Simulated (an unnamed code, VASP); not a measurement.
**Cross-check of BP between VASP and the unnamed code**

Aim: how closely do two programs agree when they are given the same cell, functional and k mesh? The cell is taken from a series of runs on this material, whose earlier steps may have relaxed, scaled, displaced or heated it; both programs get it as it stands.

Main program and level: unnamed code; plane waves, with VASP 6.6.1 beside it; PBE.

## Step 1: The structure

Symmetry: I-4m2, No. 119, tetragonal system. Conventional cell: a = 3.211 Å, b = 3.211 Å, c = 4.594 Å, α = 90.00°, β = 90.00°, γ = 90.00°. B has 4 P at 1.97 Å nearest. Nearest to P lie 4 B at 1.97 Å. Farther neighbours are not listed.

## Step 2: VASP: zone-centre phonons, PBE, pair 1

Second derivatives magnify differences that forces hide, and they need a tight electronic threshold.

Lines of VASP's logs that name or quote its potential files are left out.

Contents of INCAR:

```
SYSTEM = BP
PREC = Accurate
ENCUT = 500
EDIFF = 1E-08
NELM = 120
ISMEAR = 0
SIGMA = 0.01
LREAL = .FALSE.
ALGO = Normal
GGA = PE
NBANDS = 10
LORBIT = 11
LWAVE = .FALSE.
LCHARG = .FALSE.
ISIF = 2
IBRION = 8
LEPSILON = .TRUE.
LASPH = .TRUE.
GGA_COMPAT = .FALSE.
EFERMI = MIDGAP
KPAR = 2
```

Contents of POSCAR:

```
BP
1.0
    0.0000000000      2.2702663660      2.2968465218
    2.2702663660      0.0000000000      2.2968465218
    2.2702663660      2.2702663660      0.0000000000
B P
1 1
Direct
    0.0000000000      0.0000000000      0.0000000000
    0.7500000000      0.7500000000      0.7500000000
```

Contents of KPOINTS:

```
Automatic mesh
0
Gamma
12 12 12
0 0 0
```

PAW data sets: B and P (PBE family, release 64).

Started as:

```sh
mpirun -np 2 vasp_std
```

Numbers of over 12 decimals in the logs are rounded to 6 here.

Output:

```text
[banner, memory and clock lines left out]
running    2 mpi-ranks, on    1 nodes
 distrk:  each k-point on    1 cores,    2 groups
 distr:  one band on    1 cores,    1 groups

 POSCAR found type information on POSCAR B P
 POSCAR found :  2 types and       2 ions
 LDA part: xc-table for (Slater+PW92), standard interpolation
 POSCAR, INCAR and KPOINTS ok, starting setup
 FFT: planning ... GRIDC
 FFT: planning ... GRID_SOFT
 FFT: planning ... GRID
 WAVECAR not read
 entering main loop
       N       E                     dE             d eps       ncg     rms          rms(c)
DAV:   1     0.799987222054E+01    0.79999E+01   -0.38640E+03  3260   0.696E+02
DAV:   2    -0.130769515989E+02   -0.21077E+02   -0.20041E+02  4554   0.106E+02
DAV:   3    -0.136050991802E+02   -0.52815E+00   -0.52674E+00  3962   0.157E+01
DAV:   4    -0.136075470459E+02   -0.24479E-02   -0.24476E-02  4054   0.117E+00
DAV:   5    -0.136075592625E+02   -0.12217E-04   -0.12216E-04  3912   0.750E-02    0.707E+00
DAV:   6    -0.130221659872E+02    0.58539E+00   -0.14102E+00  3642   0.548E+00    0.383E+00
DAV:   7    -0.129356463816E+02    0.86520E-01   -0.22770E-01  4196   0.254E+00    0.130E+00
DAV:   8    -0.129278834434E+02    0.77629E-02   -0.27880E-02  3766   0.984E-01    0.200E-01
DAV:   9    -0.129281963427E+02   -0.31290E-03   -0.66078E-04  3736   0.186E-01    0.117E-01
DAV:  10    -0.129283959551E+02   -0.19961E-03   -0.28842E-04  3840   0.111E-01    0.291E-02
DAV:  11    -0.129284053601E+02   -0.94050E-05   -0.10160E-05  4176   0.228E-02    0.305E-02
DAV:  12    -0.129284063469E+02   -0.98676E-06   -0.38643E-06  3674   0.107E-02    0.755E-03
DAV:  13    -0.129284063054E+02    0.41506E-07   -0.78585E-08  4042   0.209E-03    0.436E-03
DAV:  14    -0.129284063786E+02   -0.73189E-07   -0.32222E-08  3642   0.109E-03    0.232E-04
DAV:  15    -0.129284063546E+02    0.23929E-07   -0.23199E-09  1876   0.330E-04    0.622E-04
DAV:  16    -0.129284063572E+02   -0.26054E-08   -0.58006E-10  1768   0.131E-04
   1 F= -.12928406E+02 E0= -.12928406E+02  d E =0.000000E+00
 Linear response reoptimize wavefunctions to high precision
DAV:   1    -0.129284063566E+02    0.63528E-09   -0.39469E-11  2030   0.411E-05
DAV:   2    -0.129284063566E+02    0.50022E-11   -0.18757E-12  1750   0.114E-05
 Linear response G [H, r] |phi>, progress :
  Direction:   1
       N       E                     dE             d eps       ncg     rms
RMM:   1    -0.411818798292E+02   -0.41182E+02   -0.61160E+01  8299   0.445E+01
RMM:   2    -0.313469739169E+02    0.98349E+01   -0.26571E+00  5323   0.112E+01
RMM:   3    -0.313380940743E+02    0.88798E-02   -0.37826E-02  5620   0.122E+00
RMM:   4    -0.313379321446E+02    0.16193E-03   -0.44706E-04  5818   0.156E-01
RMM:   5    -0.313379342598E+02   -0.21152E-05   -0.58005E-06  5793   0.212E-02
RMM:   6    -0.313379351312E+02   -0.87146E-06   -0.14445E-06  5970   0.329E-03
RMM:   7    -0.313379350923E+02    0.38890E-07   -0.50658E-07  5775   0.580E-04
RMM:   8    -0.313379351391E+02   -0.46724E-07    0.98836E-07  5057   0.157E-04
RMM:   9    -0.313379352128E+02   -0.73695E-07    0.10019E-05  4194   0.102E-04
RMM:  10    -0.313379349243E+02    0.28847E-06    0.85515E-06  3736   0.989E-05
RMM:  11    -0.313379348953E+02    0.28990E-07    0.86955E-07  3177   0.991E-05
RMM:  12    -0.313379349757E+02   -0.80413E-07   -0.14968E-05  2723   0.991E-05
 Linear response G [H, r] |phi>, progress :
  Direction:   2
       N       E                     dE             d eps       ncg     rms
RMM:   1    -0.321571176022E+02   -0.32157E+02   -0.63267E+00  8147   0.420E+01
RMM:   2    -0.268637916508E+02    0.52933E+01   -0.20131E+00  5272   0.980E+00
RMM:   3    -0.268596057429E+02    0.41859E-02   -0.30389E-02  5582   0.107E+00
RMM:   4    -0.268595145405E+02    0.91202E-04   -0.30161E-04  5829   0.140E-01
RMM:   5    -0.268595228755E+02   -0.83350E-05    0.28457E-06  5825   0.192E-02
RMM:   6    -0.268595241700E+02   -0.12945E-05    0.11907E-06  5980   0.300E-03
RMM:   7    -0.268595242923E+02   -0.12238E-06    0.42880E-07  5718   0.516E-04
RMM:   8    -0.268595243490E+02   -0.56715E-07    0.61898E-08  5030   0.130E-04
RMM:   9    -0.268595243854E+02   -0.36331E-07   -0.74448E-07  4342   0.785E-05
RMM:  10    -0.268595243942E+02   -0.87880E-08   -0.50905E-07  3896   0.758E-05
RMM:  11    -0.268595243869E+02    0.72925E-08   -0.15496E-06  3262   0.760E-05
RMM:  12    -0.268595243937E+02   -0.68132E-08    0.18288E-06  2673   0.761E-05
 Linear response G [H, r] |phi>, progress :
  Direction:   3
       N       E                     dE             d eps       ncg     rms
RMM:   1    -0.363540625583E+02   -0.36354E+02   -0.33376E+01  8115   0.430E+01
RMM:   2    -0.291026947197E+02    0.72514E+01   -0.23055E+00  5274   0.104E+01
RMM:   3    -0.290943781011E+02    0.83166E-02   -0.35656E-02  5541   0.114E+00
RMM:   4    -0.290940694801E+02    0.30862E-03   -0.40410E-04  5729   0.147E-01
RMM:   5    -0.290940715244E+02   -0.20442E-05   -0.81565E-06  5722   0.200E-02
[...]
RMM:   2    -0.568659193770E+00   -0.20869E-01   -0.55101E-03  5293   0.456E-01
RMM:   3    -0.568700779025E+00   -0.41585E-04   -0.42742E-05  5423   0.387E-02
RMM:   4    -0.568701122066E+00   -0.34304E-06   -0.43817E-07  5500   0.437E-03
RMM:   5    -0.568701127416E+00   -0.53505E-08   -0.43339E-09  5491   0.478E-04
[...]
RMM:   2    -0.568659407788E+00   -0.20867E-01   -0.55120E-03  9105   0.456E-01    0.125E+00
RMM:   3    -0.557235138662E+00    0.11424E-01   -0.67468E-03  9283   0.476E-01    0.717E-01
RMM:   4    -0.577491522467E+00   -0.20256E-01   -0.71483E-03  9210   0.507E-01    0.128E-01
RMM:   5    -0.584238240781E+00   -0.67467E-02   -0.20670E-04  9290   0.101E-01    0.215E-02
RMM:   6    -0.584363967794E+00   -0.12573E-03   -0.31804E-06  9673   0.133E-02    0.106E-02
RMM:   7    -0.584618831514E+00   -0.25486E-03   -0.17670E-06  9377   0.102E-02    0.590E-04
RMM:   8    -0.584629265496E+00   -0.10434E-04   -0.18378E-08  9998   0.913E-04    0.274E-04
RMM:   9    -0.584632718221E+00   -0.34527E-05   -0.41694E-09  9755   0.520E-04    0.992E-05
RMM:  10    -0.584632896369E+00   -0.17815E-06    0.15653E-09  8346   0.607E-05    0.307E-05
RMM:  11    -0.584633041298E+00   -0.14493E-06    0.32874E-09  7181   0.653E-05    0.339E-06
 change of polarisation eV/A/(eV/A) component  3 :     0.378     0.089     1.091
 dielectric tensor                  component  3 :     2.890     0.677     9.341
 Linear response DOF=           4
 Linear response progress:
  Degree of freedom:   1/  4
       N       E                     dE             d eps       ncg     rms          rms(c)
RMM:   1    -0.452995963490E-01   -0.45300E-01   -0.76089E-03 23657   0.115E+00
RMM:   2    -0.414002474343E-01    0.38993E-02   -0.11630E-03 14970   0.241E-01    0.139E-01
RMM:   3    -0.414176359927E-01   -0.17389E-04   -0.18121E-04 15688   0.808E-02    0.741E-02
RMM:   4    -0.417847647627E-01   -0.36713E-03   -0.17793E-04 15237   0.776E-02    0.957E-03
RMM:   5    -0.417499864518E-01    0.34778E-04   -0.18216E-06 16255   0.117E-02    0.115E-03
RMM:   6    -0.417494657995E-01    0.52065E-06   -0.52316E-08 16296   0.153E-03    0.526E-04
RMM:   7    -0.417477911581E-01    0.16746E-05    0.72504E-09 16508   0.496E-04    0.116E-04
RMM:   8    -0.417481737968E-01   -0.38264E-06   -0.10442E-09 16777   0.128E-04    0.278E-05
RMM:   9    -0.417480467496E-01    0.12705E-06    0.34445E-10 17070   0.407E-05    0.580E-06
RMM:  10    -0.417480629160E-01   -0.16166E-07    0.66617E-11 17155   0.136E-05    0.993E-07
RMM:  11    -0.417480554056E-01    0.75104E-08    0.10068E-10 15909   0.548E-06    0.341E-07
 first order change of Fermi-energy   0.26216E-04
 force on displaced ion       1 direction 1 : -18.551  -0.000   0.000
 Born effective charge ion    1 direction 1 :  -0.460   0.000   0.000
 Linear response progress:
  Degree of freedom:   2/  4
       N       E                     dE             d eps       ncg     rms          rms(c)
RMM:   1    -0.448934070620E-01   -0.44893E-01   -0.32492E-03 13592   0.114E+00
RMM:   2    -0.414424460759E-01    0.34510E-02   -0.11717E-03  8831   0.241E-01    0.140E-01
RMM:   3    -0.414551414904E-01   -0.12695E-04   -0.19080E-04  9149   0.822E-02    0.750E-02
RMM:   4    -0.418264024349E-01   -0.37126E-03   -0.18616E-04  8893   0.789E-02    0.960E-03
RMM:   5    -0.417899446945E-01    0.36458E-04   -0.19154E-06  9459   0.118E-02    0.109E-03
RMM:   6    -0.417899849996E-01   -0.40305E-07   -0.43525E-08  9471   0.149E-03    0.554E-04
RMM:   7    -0.417885257490E-01    0.14593E-05   -0.28180E-09  9612   0.475E-04    0.952E-05
RMM:   8    -0.417889705238E-01   -0.44477E-06    0.93654E-10  9730   0.116E-04    0.237E-05
RMM:   9    -0.417888639523E-01    0.10657E-06    0.42944E-09  9960   0.372E-05    0.527E-06
RMM:  10    -0.417888815082E-01   -0.17556E-07    0.10601E-08  9994   0.120E-05    0.168E-06
RMM:  11    -0.417888735730E-01    0.79352E-08   -0.36593E-09  9103   0.629E-06    0.389E-07
 first order change of Fermi-energy   0.38516E+01
 force on displaced ion       1 direction 3 :   0.000   0.000 -18.487
 Born effective charge ion    1 direction 3 :   0.000   0.000  -0.445
 Linear response progress:
  Degree of freedom:   3/  4
       N       E                     dE             d eps       ncg     rms          rms(c)
RMM:   1    -0.437574745025E-01   -0.43757E-01    0.27895E-03 22488   0.142E+00
RMM:   2    -0.407683343392E-01    0.29891E-02   -0.89704E-04 14724   0.221E-01    0.144E-01
RMM:   3    -0.407729794626E-01   -0.46451E-05   -0.22845E-05 15758   0.366E-02    0.826E-02
RMM:   4    -0.410224588099E-01   -0.24948E-03   -0.21599E-05 15515   0.376E-02    0.847E-03
RMM:   5    -0.409903425029E-01    0.32116E-04   -0.87056E-07 16507   0.615E-03    0.418E-03
RMM:   6    -0.409820720584E-01    0.82704E-05    0.28641E-08 16383   0.989E-04    0.236E-03
RMM:   7    -0.409804814104E-01    0.15906E-05   -0.31763E-09 16172   0.784E-04    0.116E-04
RMM:   8    -0.409798355065E-01    0.64590E-06    0.39114E-09 16829   0.967E-05    0.578E-05
RMM:   9    -0.409798070575E-01    0.28449E-07    0.52620E-09 16651   0.412E-05    0.155E-05
RMM:  10    -0.409798302876E-01   -0.23230E-07    0.15045E-08 17366   0.126E-05    0.917E-06
RMM:  11    -0.409798270954E-01    0.31922E-08    0.44357E-09 15835   0.635E-06    0.321E-07
 first order change of Fermi-energy  -0.41318E-05
 force on displaced ion       2 direction 1 : -18.547  -0.000   0.000
 Born effective charge ion    2 direction 1 :   0.457   0.000   0.000
 Linear response progress:
  Degree of freedom:   4/  4
       N       E                     dE             d eps       ncg     rms          rms(c)
RMM:   1    -0.435699237632E-01   -0.43570E-01    0.62184E-03 12960   0.142E+00
RMM:   2    -0.409208187361E-01    0.26491E-02   -0.86218E-04  8683   0.221E-01    0.147E-01
RMM:   3    -0.409391954259E-01   -0.18377E-04   -0.23082E-05  9226   0.373E-02    0.838E-02
RMM:   4    -0.412051551235E-01   -0.26596E-03   -0.22984E-05  9050   0.382E-02    0.861E-03
RMM:   5    -0.411712347678E-01    0.33920E-04   -0.10312E-06  9581   0.653E-03    0.423E-03
RMM:   6    -0.411634321327E-01    0.78026E-05   -0.14276E-08  9513   0.998E-04    0.250E-03
RMM:   7    -0.411618287819E-01    0.16034E-05   -0.15854E-08  9431   0.801E-04    0.123E-04
RMM:   8    -0.411611261602E-01    0.70262E-06   -0.22535E-09  9694   0.104E-04    0.528E-05
RMM:   9    -0.411610705975E-01    0.55563E-07   -0.20284E-09  9742   0.439E-05    0.142E-05
RMM:  10    -0.411610941671E-01   -0.23570E-07    0.17461E-08 10064   0.141E-05    0.104E-05
RMM:  11    -0.411610916200E-01    0.25471E-08    0.11912E-08  9290   0.723E-06    0.317E-07
 first order change of Fermi-energy  -0.38509E+01
 force on displaced ion       2 direction 3 :   0.000   0.000 -18.484
 Born effective charge ion    2 direction 3 :   0.000   0.000   0.441
 Born effective charges drift removed
 Linear response finished
```

OUTCAR, selected parts (step 2):

```text
ion  position               nearest neighbor table
   1  0.000  0.000  0.000-   2 1.97   2 1.97   2 1.97   2 1.97
   2  0.750  0.750  0.750-   1 1.97   1 1.97   1 1.97   1 1.97

  LATTYP: Found a body centered tetragonal cell.
 ALAT       =     3.2106414850
 C/A-ratio  =     1.4307710983

 Subroutine GETGRP returns: Found  8 space group operations
 (whereof  8 operations were pure point group operations)

The static configuration has the point symmetry D_2d.

 Found    163 irreducible k-points:

   k-points           NKPTS =    163   k-points in BZ     NKDIM =    163   number of bands    NBANDS=     10

   dimension x,y,z NGX =    24 NGY =   24 NGZ =   24
   dimension x,y,z NGXF=    48 NGYF=   48 NGZF=   48

   ENCUT  =  500.0 eV  36.75 Ry    6.06 a.u.   5.89  5.89  5.85*2*pi/ulx,y,z

   NELECT =       8.0000    total number of electrons

 k-points in reciprocal lattice and weights: Automatic mesh
   0.00000000  0.00000000  0.00000000       0.001
   0.08333333  0.00000000  0.00000000       0.005
   0.16666667  0.00000000  0.00000000       0.005
   0.25000000 -0.00000000  0.00000000       0.005
   0.33333333  0.00000000  0.00000000       0.005
   0.41666667  0.00000000  0.00000000       0.005
   0.50000000 -0.00000000  0.00000000       0.002
   0.08333333  0.08333333  0.00000000       0.001
   0.16666667  0.08333333  0.00000000       0.005
[...]
-0.33333333  0.16666667  0.50000000       0.002
  -0.25000000  0.25000000  0.50000000       0.001

 average (electrostatic) potential at core
       1 -24.9822       2 -81.4308

  Total       -0.0293516     -0.0293516     -0.4925580      0.0000000      0.0000000      0.0000000
  in kB       -1.9862140     -1.9862140    -33.3313106      0.0000000      0.0000000      0.0000000
  external PRESSURE =     -12.4345795 kB  Pullay stress =       0.0000000 kB

  energy-cutoff  :      500.00
  volume of cell :       23.68
      direct lattice vectors                 reciprocal lattice vectors
     0.000000000  2.270266366  2.296846522    -0.220238474  0.220238474  0.217689774
     2.270266366  0.000000000  2.296846522     0.220238474 -0.220238474  0.217689774
     2.270266366  2.270266366  0.000000000     0.220238474  0.220238474 -0.217689774

 POSITION                                       TOTAL-FORCE (eV/Angst)
 -----------------------------------------------------------------------------------
      0.00000      0.00000      0.00000        -0.000000     -0.000000     -0.000000
      3.40540      3.40540      3.44527         0.000000      0.000000      0.000000
 -----------------------------------------------------------------------------------
    total drift:                               -0.000000     -0.000000     -0.000000

 MACROSCOPIC STATIC DIELECTRIC TENSOR (including local field effects in DFT)
 ------------------------------------------------------
           9.158384     0.000000     0.000000
          -0.000000     9.158384     0.000000
           0.000000    -0.000000     9.341110
 ------------------------------------------------------

 PIEZOELECTRIC TENSOR (including local field effects)  for field in x, y, z        (C/m^2)
          XX          YY          ZZ          XY          YZ          ZX
  --------------------------------------------------------------------------------
  x    -0.00000     0.00000     0.00000     0.00000    -0.09293     0.00000
  y    -0.00000    -0.00000     0.00000     0.00000     0.00000    -0.09293
  z     0.00000     0.00000     0.00000    -0.08101     0.00000     0.00000

 BORN EFFECTIVE CHARGES (including local field effects) (in |e|, cummulative output)
 ---------------------------------------------------------------------------------
 ion    1
    1    -0.45751     0.00000     0.00000
    2     0.00000    -0.45751     0.00000
    3     0.00000     0.00000    -0.44289
 ion    2
    1     0.45751     0.00000     0.00000
    2     0.00000     0.45751     0.00000
    3     0.00000     0.00000     0.44289

 Eigenvectors and eigenvalues of the dynamical matrix
 ----------------------------------------------------

   1 f  =   23.785059 THz   149.445932 2PiTHz  793.384163 cm-1    98.367055 meV
             X         Y         Z           dx          dy          dz
      0.000000  0.000000  0.000000     0.860996   -0.000000    0.000000
      3.405400  3.405400  3.445270    -0.508613    0.000000    0.000000

   2 f  =   23.785059 THz   149.445932 2PiTHz  793.384163 cm-1    98.367055 meV
             X         Y         Z           dx          dy          dz
      0.000000  0.000000  0.000000    -0.000000   -0.860996    0.000000
      3.405400  3.405400  3.445270     0.000000    0.508613    0.000000

   3 f  =   23.743878 THz   149.187183 2PiTHz  792.010503 cm-1    98.196743 meV
             X         Y         Z           dx          dy          dz
      0.000000  0.000000  0.000000     0.000000    0.000000    0.860987
      3.405400  3.405400  3.445270     0.000000    0.000000   -0.508628

   4 f/i=    0.000735 THz     0.004621 2PiTHz    0.024531 cm-1     0.003041 meV
             X         Y         Z           dx          dy          dz
      0.000000  0.000000  0.000000     0.000000    0.000000   -0.508628
      3.405400  3.405400  3.445270     0.000000    0.000000   -0.860987

   5 f/i=    0.001154 THz     0.007253 2PiTHz    0.038506 cm-1     0.004774 meV
             X         Y         Z           dx          dy          dz
      0.000000  0.000000  0.000000    -0.290556   -0.417449    0.000000
      3.405400  3.405400  3.445270    -0.491863   -0.706671    0.000000

   6 f/i=    0.001154 THz     0.007253 2PiTHz    0.038506 cm-1     0.004774 meV
             X         Y         Z           dx          dy          dz
      0.000000  0.000000  0.000000    -0.417449    0.290556    0.000000
      3.405400  3.405400  3.445270    -0.706671    0.491863    0.000000

 MACROSCOPIC STATIC DIELECTRIC TENSOR IONIC CONTRIBUTION
 ------------------------------------------------------
           0.086244    -0.000000     0.000000
          -0.000000     0.086244     0.000000
           0.000000     0.000000     0.081099
 ------------------------------------------------------

 ELASTIC MODULI CONTR FROM IONIC RELAXATION (kBar)
 Direction    XX          YY          ZZ          XY          YZ          ZX
 --------------------------------------------------------------------------------
 XX           0.0000      0.0000      0.0000      0.0000      0.0000      0.0000
 YY           0.0000      0.0000      0.0000      0.0000      0.0000      0.0000
 ZZ           0.0000      0.0000      0.0000      0.0000      0.0000      0.0000
 XY           0.0000      0.0000      0.0000   -150.2982     -0.0000     -0.0000
 YZ           0.0000      0.0000      0.0000     -0.0000   -152.8441     -0.0000
 ZX           0.0000      0.0000      0.0000     -0.0000     -0.0000   -148.2013
 --------------------------------------------------------------------------------

 PIEZOELECTRIC TENSOR IONIC CONTR  for field in x, y, z        (C/m^2)
          XX          YY          ZZ          XY          YZ          ZX
  --------------------------------------------------------------------------------
  x     0.00000     0.00000     0.00000     0.00000     0.10803     0.00000
  y     0.00000     0.00000     0.00000     0.00000    -0.00000     0.10638
  z     0.00000     0.00000     0.00000     0.10389     0.00000     0.00000
```

(Part 1 of 2 ends here.)

[Lines on the potential files, build, host, timing and source positions are cut from VASP's logs without a mark.]

[Logs are printed without paths, hosts, clocks, repeated set-up lines and the standing remarks that a program may print on its own settings, such as how far it seeks lower states.]

[Hosts, paths, dates, database ids (printed as entryN), source tags and the programs' standing remarks are cut or masked in the printed files.]

[VASP runs that did not converge can be left out without a line of their own.]
